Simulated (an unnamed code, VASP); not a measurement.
**Si106SnGe25 (amorphous Si0.8Ge0.2): VASP beside the unnamed code**

One calculation is typed for both programs; each brings its own data sets. How far apart do they land? Of the first pair: The structure shown is the start of the unnamed-code relaxation below; VASP solves that cell, so the two are compared at the walk's first step.

Method: plane waves, with VASP 6.6.1 beside it; PBEsol, in the unnamed code.

## 1. The starting structure

The cell holds 132 atoms: 106 Si, 25 Ge and 1 Sn. Cell: a = 14.027 Å, b = 14.027 Å, c = 14.027 Å, α = 90.0°, β = 90.0°, γ = 90.0°. It derives from Si53Ge13 (amorphous Si0.8Ge0.2). As first built, before any earlier steps moved the atoms or strained the cell (in the runner's words): 132 atoms (106 Si, 26 Ge) placed at random at 2.93 g/cm^3, melted at 3500 K for 10 ps at fixed volume with the Tersoff potential (Tersoff, Phys. Rev. B 39, 5566 (1989)). Quenched from 3500 K to 500 K at 5 K/ps and fixed volume, annealed at 1000 K for 20 ps, held 5 ps. Nearest the centre at fractional (0.215, 0.139, 0.036): Sn132 at 0.00 Å, Si29 at 2.47 Å, Ge124 at 2.48 Å, Si45 at 2.49 Å, Si31 at 2.52 Å, Si56 at 3.43 Å, Si19 at 3.44 Å, Si100 at 3.61 Å.

## 2. The unnamed code: relaxation, PBEsol

The unnamed code runs on its default PAW (the set named soft_2) files.

The two programs are compared at the cell with which this relaxation starts, whose forces are those of its first step.

Input file input.yaml:

```yaml
crystal:
  lattice:
    - [14.0275, 0.0, 0.0]
    - [0.0, 14.0275, 0.0]
    - [0.0, 0.0, 14.0275]
  atoms:
    - { symbol: Si, position: [0.73435, 0.09473, 0.30598] }
    - { symbol: Si, position: [0.56747, 0.60893, 0.66889] }
[... 6 atom lines left out ...]
    - { symbol: Si, position: [0.80541, 0.14362, 0.98787] }
    - { symbol: Si, position: [0.3662, 0.90262, 0.0525] }
[... 8 atom lines left out ...]
    - { symbol: Si, position: [0.45585, 0.09391, 0.03385] }
[... 1 atom line left out ...]
    - { symbol: Si, position: [0.19985, 0.85494, 0.28536] }
[... 1 atom line left out ...]
    - { symbol: Si, position: [0.57531, 0.1125, 0.2476] }
[... 4 atom lines left out ...]
    - { symbol: Si, position: [0.36708, 0.86594, 0.88853] }
    - { symbol: Si, position: [0.0836, 0.0245, 0.00668] }
    - { symbol: Si, position: [0.0444, 0.2775, 0.70422] }
    - { symbol: Si, position: [0.33117, 0.04446, 0.13525] }
[... 2 atom lines left out ...]
    - { symbol: Si, position: [0.32738, 0.46744, 0.80092] }
[... 5 atom lines left out ...]
    - { symbol: Si, position: [0.10632, 0.86143, 0.04398] }
[... 4 atom lines left out ...]
    - { symbol: Si, position: [0.28001, 0.23949, 0.9056] }
[... 4 atom lines left out ...]
    - { symbol: Si, position: [0.21369, 0.24433, 0.74335] }
[... 1 atom line left out ...]
    - { symbol: Si, position: [0.0629, 0.04804, 0.84472] }
    - { symbol: Si, position: [0.0969, 0.77829, 0.89632] }
[... 2 atom lines left out ...]
    - { symbol: Si, position: [0.40195, 0.1256, 0.87981] }
[... 1 atom line left out ...]
    - { symbol: Si, position: [0.97658, 0.16579, 0.20323] }
[... 3 atom lines left out ...]
    - { symbol: Si, position: [0.22035, 0.37376, 0.19139] }
[... 1 atom line left out ...]
    - { symbol: Si, position: [0.8733, 0.39113, 0.02787] }
[... 2 atom lines left out ...]
    - { symbol: Si, position: [0.52397, 0.40073, 0.95848] }
    - { symbol: Si, position: [0.17116, 0.41594, 0.76852] }
[... 2 atom lines left out ...]
    - { symbol: Si, position: [0.19501, 0.07451, 0.74733] }
    - { symbol: Si, position: [0.33009, 0.07382, 0.37489] }
[... 5 atom lines left out ...]
    - { symbol: Si, position: [0.93357, 0.06376, 0.07206] }
[... 1 atom line left out ...]
    - { symbol: Si, position: [0.35268, 0.39039, 0.95108] }
[... 1 atom line left out ...]
    - { symbol: Si, position: [0.99377, 0.20867, 0.84778] }
[... 3 atom lines left out ...]
    - { symbol: Si, position: [0.44409, 0.00914, 0.26846] }
    - { symbol: Si, position: [0.98598, 0.79292, 0.13996] }
[... 1 atom line left out ...]
    - { symbol: Si, position: [0.22005, 0.44806, 0.04095] }
    - { symbol: Si, position: [0.34252, 0.99677, 0.78491] }
    - { symbol: Si, position: [0.01437, 0.88828, 0.79348] }
[... 5 atom lines left out ...]
    - { symbol: Si, position: [0.24531, 0.81572, 0.12449] }
    - { symbol: Si, position: [0.38376, 0.23588, 0.37641] }
[... 1 atom line left out ...]
    - { symbol: Si, position: [0.20908, 0.0248, 0.26705] }
    - { symbol: Si, position: [0.01719, 0.32407, 0.97589] }
[... 2 atom lines left out ...]
    - { symbol: Si, position: [0.10496, 0.45685, 0.91705] }
[... 3 atom lines left out ...]
    - { symbol: Ge, position: [0.37817, 0.31174, 0.22653] }
[... 5 atom lines left out ...]
    - { symbol: Ge, position: [0.11765, 0.51532, 0.63668] }
    - { symbol: Ge, position: [0.53315, 0.16868, 0.7836] }
[... 2 atom lines left out ...]
    - { symbol: Ge, position: [0.65286, 0.3634, 0.54269] }
    - { symbol: Ge, position: [0.50365, 0.22323, 0.13296] }
[... 4 atom lines left out ...]
    - { symbol: Ge, position: [0.37562, 0.59138, 0.22193] }
[... 3 atom lines left out ...]
    - { symbol: Ge, position: [0.15003, 0.02902, 0.58886] }
    - { symbol: Ge, position: [0.04824, 0.07106, 0.32534] }
[... 2 atom lines left out ...]
    - { symbol: Ge, position: [0.66632, 0.37312, 0.3614] }
kpoints:
  mp_grid: { grid: [1, 1, 1] }
hamiltonian:
  xc: pbesol
scf:
  occupations: { method: fermi_dirac, width: 0.025 }
output:
  forces: true
  eigenvalues: true
relax:
  f_tol: 0.05
  max_steps: 90
```

Command:

```sh
$ dft run input.yaml --threads 4 --pin off --max-ram 8192MiB --backend cpu --events-out ev --progress --plain --runs-dir out
```

Numbers of over 12 decimals in the logs are rounded to 6 here.

The program printed:

```text
Engine: dft, aarch64-unknown-linux-gnu
Pseudopotentials: kind: paw
Pseudopotential: Si, paw, valence charge 4, recommended cutoff 420 eV (normal), Si.paw
Pseudopotential: Ge, paw, valence charge 14, recommended cutoff 420 eV (normal), Ge.paw
Pseudopotential: Sn, paw, valence charge 14, recommended cutoff 420 eV (normal), Sn.paw
Functional definition: PBEsol
  exchange = pbesol_x
  correlation = pbesol_c
Crystal: 132 atoms, lattice volume = 2760.202 Å³
Basis set: ecut = 420 eV, 54171 PW (Γ), exchange–correlation on 192×192×192 points (8 copies of the dense FFT grid, shifted against one another)
Bands: 526, of which v1, the nominal top of the filled ones, is band 394 counted from 1 (393 counted from 0)
Symmetry: 1 space group operations
Space group: P1 (ITA 1), of the structure as read, at distance tolerance 1.4e-4 Å
k-points: 1
Non-local potential: Si, projectors of the file, l = 0: 2, l = 1: 2, l = 2: 2
Non-local potential: Ge, projectors of the file, l = 0: 2, l = 1: 2, l = 2: 3, l = 3: 1
Non-local potential: Sn, projectors of the file, l = 0: 2, l = 1: 2, l = 2: 2, l = 3: 2
PAW form: soft (Blöchl's): semilocal exchange-correlation on the pseudo side does not see the compensation charge
PAW frozen core: Si, regenerated for the run's functional, and the local potential with it (the file was generated under x = pbe(κ = 0.804, μ = 0.219515), c = pbe(β = 0.066725))
PAW frozen core: Ge, regenerated for the run's functional, and the local potential with it (the file was generated under x = pbe(κ = 0.804, μ = 0.219515), c = pbe(β = 0.066725))
PAW frozen core: Sn, regenerated for the run's functional, and the local potential with it (the file was generated under x = pbe(κ = 0.804, μ = 0.219515), c = pbe(β = 0.066725))
PAW one-centre angular grid: Si, 110 points (default); XC on 64 Gauss nodes
PAW one-centre angular grid: Ge, 590 points (default); XC on 64 Gauss nodes
PAW one-centre angular grid: Sn, 590 points (default); XC on 64 Gauss nodes
Initial density: superposition of atomic densities (neutral atoms: chi_scale 0, normalization atom), corrected by the library's trained network
Initial wavefunctions: pseudopotential atomic-orbital guess
Functional: x = pbesol(κ = 0.804, μ = 0.123457), c = pbesol(β = 0.046)
SCF iter   1: F=—  HF=-178138.394731 eV  |F-HF|=—  |Δ(HF+E_count)|=         —  Δρ=3.75e-3  dr2=1.38e0  ethr=1.77e-3  ⟨swp⟩=6.0  Hψ=2200  notcnv=0  defer=46
preconditioner: auto → Resta (q_TF=auto, 2.214 Å⁻¹)  ε∞=5.6  [insulator: Δε(μ)=0.229 eV  Ē_g=7.602 eV  σ=0.025 eV  W_gap=0.98  n_scr=484 (ndim 8)  ℏωp=16.2 eV  f_vac=0.007  D(μ)=2.03/eV (n_scr^D=0)  ε∞_Penn≈5.6]
SCF iter   2: F=—  HF=-178138.199164 eV  |F-HF|=—  |Δ(HF+E_count)|=   1.96e-1  Δρ=2.01e-3  dr2=2.53e-1  ethr=1.75e-4  ⟨swp⟩=2.0  Hψ=609  notcnv=0  defer=103
SCF iter   3: F=—  HF=-178138.149936 eV  |F-HF|=—  |Δ(HF+E_count)|=   4.92e-2  Δρ=4.66e-4  dr2=1.26e-2  ethr=3.21e-5  ⟨swp⟩=2.0  Hψ=708  notcnv=0  defer=112
SCF iter   4: F=—  HF=-178138.149851 eV  |F-HF|=—  |Δ(HF+E_count)|=   8.50e-5  Δρ=1.61e-4  dr2=1.33e-3  ethr=1.60e-6  ⟨swp⟩=2.0  Hψ=920  notcnv=0  defer=112
SCF iter   5: F=—  HF=-178138.149885 eV  |F-HF|=—  |Δ(HF+E_count)|=   3.44e-5  Δρ=7.10e-5  dr2=1.74e-4  ethr=1.69e-7  ⟨swp⟩=2.0  Hψ=808  notcnv=0  defer=112
SCF iter   6: F=-178138.149894 eV  HF=-178138.149883 eV  |F-HF|=1.12e-5  |Δ(HF+E_count)|=   2.44e-6  Δρ=2.82e-5  dr2=3.29e-5  ethr=7.93e-9  ⟨swp⟩=11.0  Hψ=3023  notcnv=0
SCF 1 converged in 6 iterations: F = -178138.149894 eV  dr2 = 3.29e-5
  greatest PAW one-centre occupation: 0.998 electrons in one spin orbital (limit 2), on the Ge atom at site 129 (counted from 0), in its partial waves of l = 2
relax step   1: F+E_penalty+E_count = -178138.14989418 eV  Δ(F+E_penalty+E_count) = +0.000e0 eV  max|allowed force component| = 9.996e-1 eV/Å  Δτ_max = 0.0000 Å  (6 SCF iters, dr2 threshold 6.25e-5 eV, accepted)
Initial density: handed on by an earlier stage of this run
Initial wavefunctions: those handed on with the density
iter 1 solved again at ethr=3.70e-5 eV; its pass at ethr=3.10e-3 eV (dr2=2.91e-1 eV) is discarded
SCF iter   1: F=—  HF=-178138.538231 eV  |F-HF|=—  |Δ(HF+E_count)|=         —  Δρ=2.65e-3  dr2=2.65e-1  ethr=3.70e-5  ⟨swp⟩=3.0  Hψ=1614  notcnv=0  defer=111
preconditioner: auto → Resta (q_TF=auto, 2.214 Å⁻¹)  ε∞=5.6  [insulator: Δε(μ)=0.176 eV  Ē_g=7.611 eV  σ=0.025 eV  W_gap=0.94  n_scr=484 (ndim 8)  ℏωp=16.2 eV  f_vac=0.007  D(μ)=5.65/eV (n_scr^D=6)  ε∞_Penn≈5.6]
SCF iter   2: F=—  HF=-178138.507283 eV  |F-HF|=—  |Δ(HF+E_count)|=   3.09e-2  Δρ=1.40e-3  dr2=4.08e-2  ethr=3.37e-5  ⟨swp⟩=2.0  Hψ=464  notcnv=0  defer=111
SCF iter   3: F=—  HF=-178138.501507 eV  |F-HF|=—  |Δ(HF+E_count)|=   5.78e-3  Δρ=3.33e-4  dr2=4.25e-3  ethr=5.17e-6  ⟨swp⟩=2.0  Hψ=804  notcnv=0  defer=111
[...]
- { symbol: Si, position: [0.643897, 0.038304, 0.800643] }
    - { symbol: Si, position: [0.367426, 0.866312, 0.888151] }
    - { symbol: Si, position: [0.077124, 0.017976, 0.00514075] }
    - { symbol: Si, position: [0.043925, 0.277196, 0.702492] }
    - { symbol: Si, position: [0.338612, 0.038783, 0.140113] }
    - { symbol: Si, position: [0.802146, 0.406761, 0.622282] }
    - { symbol: Si, position: [0.835439, 0.344835, 0.356491] }
    - { symbol: Si, position: [0.327768, 0.470444, 0.800406] }
    - { symbol: Si, position: [0.997801, 0.630832, 0.088634] }
    - { symbol: Si, position: [0.791298, 0.940655, 0.267352] }
    - { symbol: Si, position: [0.527050, 0.568717, 0.955672] }
    - { symbol: Si, position: [0.441388, 0.388830, 0.708426] }
    - { symbol: Si, position: [0.524725, 0.466916, 0.589494] }
    - { symbol: Si, position: [0.104436, 0.857392, 0.043610] }
    - { symbol: Si, position: [0.431218, 0.649436, 0.071304] }
    - { symbol: Si, position: [0.036720, 0.617733, 0.927545] }
    - { symbol: Si, position: [0.941418, 0.418330, 0.740296] }
    - { symbol: Si, position: [0.142343, 0.295252, 0.449958] }
    - { symbol: Si, position: [0.286870, 0.246524, 0.898339] }
    - { symbol: Si, position: [0.521022, 0.800069, 0.854107] }
    - { symbol: Si, position: [0.675540, 0.632399, 0.0069044] }
    - { symbol: Si, position: [0.663941, 0.844387, 0.327047] }
    - { symbol: Si, position: [0.685683, 0.031005, 0.962895] }
    - { symbol: Si, position: [0.213410, 0.245954, 0.740302] }
[...]
- { symbol: Si, position: [0.726284, 0.583105, 0.171053] }
    - { symbol: Si, position: [0.209732, 0.023707, 0.267815] }
    - { symbol: Si, position: [0.016012, 0.325718, 0.976159] }
    - { symbol: Si, position: [0.434832, 0.708678, 0.328095] }
    - { symbol: Si, position: [0.036742, 0.804992, 0.299818] }
    - { symbol: Si, position: [0.106072, 0.457032, 0.918014] }
    - { symbol: Si, position: [0.825549, 0.222254, 0.244876] }
    - { symbol: Si, position: [0.210542, 0.527525, 0.282403] }
    - { symbol: Ge, position: [0.766622, 0.273439, 0.090389] }
    - { symbol: Ge, position: [0.377850, 0.311011, 0.225059] }
    - { symbol: Sn, position: [0.216159, 0.139753, 0.035612] }
    - { symbol: Ge, position: [0.940573, 0.934831, 0.360223] }
    - { symbol: Ge, position: [0.053871, 0.882665, 0.622324] }
    - { symbol: Ge, position: [0.554089, 0.234085, 0.372447] }
    - { symbol: Ge, position: [0.294762, 0.980510, 0.512008] }
    - { symbol: Ge, position: [0.117925, 0.515772, 0.637721] }
    - { symbol: Ge, position: [0.534644, 0.168440, 0.783149] }
    - { symbol: Ge, position: [0.587851, 0.996704, 0.100339] }
    - { symbol: Ge, position: [0.257861, 0.735097, 0.875307] }
    - { symbol: Ge, position: [0.652224, 0.363649, 0.542834] }
    - { symbol: Ge, position: [0.503847, 0.222423, 0.132435] }
    - { symbol: Ge, position: [0.858758, 0.906618, 0.112511] }
    - { symbol: Ge, position: [0.779268, 0.598871, 0.870516] }
    - { symbol: Ge, position: [0.518684, 0.724054, 0.552407] }
    - { symbol: Ge, position: [0.719045, 0.677189, 0.329656] }
    - { symbol: Ge, position: [0.374876, 0.590112, 0.221340] }
    - { symbol: Ge, position: [0.093770, 0.257585, 0.115201] }
    - { symbol: Ge, position: [0.602631, 0.191964, 0.531897] }
    - { symbol: Ge, position: [0.302808, 0.342793, 0.481749] }
    - { symbol: Ge, position: [0.149792, 0.029393, 0.589948] }
    - { symbol: Ge, position: [0.048796, 0.071348, 0.325049] }
    - { symbol: Ge, position: [0.070318, 0.329902, 0.288428] }
    - { symbol: Ge, position: [0.055000, 0.535268, 0.375521] }
    - { symbol: Ge, position: [0.665919, 0.373263, 0.361489] }
```

Elapsed: 3.2 min, on 4 threads of Arm Neoverse V1, shared host; peak memory 3.9 GiB.

## 3. VASP: single point, PBEsol, start cell, pair 1

The same cell, functional, mesh and smearing now go to VASP, with its own data sets.

Lines of VASP's logs that name or quote its potential files are left out.

Input file INCAR:

```
SYSTEM = Si106SnGe25
PREC = Accurate
ENCUT = 410
EDIFF = 1E-06
NELM = 120
ISMEAR = -1
SIGMA = 0.025
LREAL = Auto
ALGO = Normal
GGA = PS
NBANDS = 486
LORBIT = 11
LWAVE = .FALSE.
LCHARG = .FALSE.
ISIF = 2
LASPH = .TRUE.
GGA_COMPAT = .FALSE.
EFERMI = MIDGAP
```

Input file POSCAR:

```
Si106SnGe25
1.0
   14.0275000000      0.0000000000      0.0000000000
    0.0000000000     14.0275000000      0.0000000000
    0.0000000000      0.0000000000     14.0275000000
Si Ge Sn
106 25 1
Direct
    0.7343503832      0.0947282124      0.3059775441
    0.5674710390      0.6089324541      0.6688932454
[... 6 atom lines left out ...]
    0.8054108002      0.1436178934      0.9878666904
    0.3662021030      0.9026198539      0.0524968811
[... 8 atom lines left out ...]
    0.4558474425      0.0939083942      0.0338477990
[... 1 atom line left out ...]
    0.1998502941      0.8549420781      0.2853608982
[... 1 atom line left out ...]
    0.5753127785      0.1125004456      0.2475993584
[... 4 atom lines left out ...]
    0.3670789521      0.8659418998      0.8885332383
    0.0836000713      0.0245018713      0.0066797362
    0.0443985029      0.2774977722      0.7042167172
    0.3311709143      0.0444626626      0.1352486188
[... 2 atom lines left out ...]
    0.3273783639      0.4674389592      0.8009196222
[... 5 atom lines left out ...]
    0.1063197291      0.8614293352      0.0439779006
[... 4 atom lines left out ...]
    0.2800071289      0.2394867225      0.9055997148
[... 4 atom lines left out ...]
    0.2136873998      0.2443272144      0.7433469970
[... 1 atom line left out ...]
    0.0628978792      0.0480413474      0.8447193014
    0.0969025129      0.7782926395      0.8963179469
[... 2 atom lines left out ...]
    0.4019533060      0.1256032793      0.8798075209
[... 1 atom line left out ...]
    0.9765817145      0.1657886295      0.2032293709
[... 3 atom lines left out ...]
    0.2203528783      0.3737586883      0.1913883443
[... 1 atom line left out ...]
    0.8732988772      0.3911317056      0.0278666904
[... 2 atom lines left out ...]
    0.5239707717      0.4007271431      0.9584815541
    0.1711566566      0.4159401176      0.7685189806
[... 2 atom lines left out ...]
    0.1950098022      0.0745107824      0.7473320264
    0.3300873285      0.0738192836      0.3748921761
[... 5 atom lines left out ...]
    0.9335733381      0.0637604705      0.0720584566
[... 1 atom line left out ...]
    0.3526786669      0.3903903048      0.9510818036
[... 1 atom line left out ...]
    0.9937693816      0.2086686865      0.8477775798
[... 3 atom lines left out ...]
    0.4440919622      0.0091391909      0.2684583853
    0.9859775441      0.7929210479      0.1399607913
[... 1 atom line left out ...]
    0.2200534664      0.4480627339      0.0409481376
    0.3425200499      0.9967706291      0.7849082160
    0.0143717697      0.8882765995      0.7934770986
[... 5 atom lines left out ...]
    0.2453109963      0.8157191232      0.1244911780
    0.3837604705      0.2358795224      0.3764106220
[... 1 atom line left out ...]
    0.2090821600      0.0248012832      0.2670468722
    0.0171876671      0.3240705757      0.9758902156
[... 2 atom lines left out ...]
    0.1049581180      0.4568526109      0.9170486544
[... 3 atom lines left out ...]
    0.3781714489      0.3117376582      0.2265264659
[... 5 atom lines left out ...]
    0.5331527357      0.1686829442      0.7835965069
    0.5841596863      0.9976688647      0.0986490822
[... 2 atom lines left out ...]
    0.5036535377      0.2232329353      0.1329602566
    0.8603813937      0.9086009624      0.1120513277
[... 4 atom lines left out ...]
    0.1004099091      0.2519978613      0.1099198004
[... 3 atom lines left out ...]
    0.0482409553      0.0710604170      0.3253395117
    0.0714026020      0.3270718232      0.2858100160
[... 2 atom lines left out ...]
    0.2145499911      0.1386918553      0.0365068615
```

Input file KPOINTS:

```
Automatic mesh
0
Gamma
1 1 1
0 0 0
```

The projector-augmented-wave data sets are Si, Ge_d and Sn_d (PBE family, release 64).

Command:

```sh
$ export OMP_NUM_THREADS=3
$ mpirun -np 1 vasp_gam
```

The program printed:

```text
[banner, memory and clock lines left out]
running    1 mpi-ranks, on    1 nodes
[...]
Offloading initialized ...    1 GPUs detected
[...]
|                                                                             |
|               ----> ADVICE to this user running VASP <----                  |
|                                                                             |
|     You enforced a specific xc type in the INCAR file but a different       |
|     [... a line on the potential file left out ...]
|     I HOPE YOU KNOW WHAT YOU ARE DOING!                                     |
|                                                                             |

 LDA part: xc-table for (Slater+PW92), standard interpolation
 POSCAR, INCAR and KPOINTS ok, starting setup
[...]
entering main loop
       N       E                     dE             d eps       ncg     rms          rms(c)
DAV:   1     0.129599231544E+05    0.12960E+05   -0.24470E+05  1076   0.245E+03
DAV:   2     0.214629096000E+04   -0.10814E+05   -0.10470E+05   972   0.657E+02
DAV:   3    -0.364139298912E+03   -0.25104E+04   -0.23475E+04  1146   0.221E+02
DAV:   4    -0.706351369302E+03   -0.34221E+03   -0.32734E+03  1224   0.833E+01
[...]
DAV:  16    -0.709694971253E+03   -0.12761E-04   -0.23883E-05  1072   0.139E-02    0.592E-03
DAV:  17    -0.709694975240E+03   -0.39874E-05   -0.51333E-06  1048   0.102E-02    0.233E-03
DAV:  18    -0.709694976158E+03   -0.91771E-06   -0.14867E-06   824   0.296E-03
   1 F= -.70969498E+03 E0= -.70968751E+03  d E =-.149350E-01
```

Parts of OUTCAR (step 3):

```text
  FREE ENERGIE OF THE ION-ELECTRON SYSTEM (eV)
  ---------------------------------------------------
  free  energy   TOTEN  =      -709.6949761576 eV

  energy  without entropy=     -709.6800411762  energy(sigma->0) =     -709.68750867
```

The run ends at a pressure of -1.24 GPa, with forces up to 1.5 eV/Å.

## 4. Side by side

Known differences besides the potentials themselves: the cutoff is 420 eV in the unnamed code and 410 eV in VASP (PREC = Accurate, projectors in real space); the unnamed code makes its cores anew for this functional, VASP keeps those of its PBE data sets. Total energies have different zeros and are not compared.

Forces on 9 of the 132 atoms, those with the largest forces and the largest differences (eV/Å; atoms numbered as in POSCAR):

```
 atom         unnamed x, y, z            VASP x, y, z
 Si19   0.164, -0.073, -0.022   0.175, -0.068, -0.022
 Si29  -1.000, -0.960, -0.210  -0.989, -0.956, -0.204
 Si31    0.713, -0.592, 0.533    0.698, -0.588, 0.534
 Si45    0.528, 0.750, -0.933    0.522, 0.749, -0.925
 Si63    0.002, -0.002, 0.006    0.013, -0.011, 0.012
 Si95   -0.008, 0.002, -0.001  -0.001, -0.011, -0.005
Si100   -0.046, -0.042, 0.104   -0.054, -0.038, 0.102
Ge124    -0.990, 0.979, 0.690    -0.990, 0.975, 0.686
Sn132   0.663, -0.152, -0.074   0.663, -0.153, -0.073
```

The forces differ by 5.0 meV/Å r.m.s., which is 3.6 % of the r.m.s. force of 0.140 eV/Å (both taken over all components).

(Continued in part 2 of 2.)

[Lines on the potential files, build, host, timing and source positions are cut from VASP's logs without a mark.]

[Logs are printed without paths, hosts, clocks, repeated set-up lines and the standing remarks that a program may print on its own settings, such as how far it seeks lower states.]

[Hosts, paths, dates, database ids (printed as entryN), source tags and the programs' standing remarks are cut or masked in the printed files.]

[VASP runs that did not converge can be left out without a line of their own.]
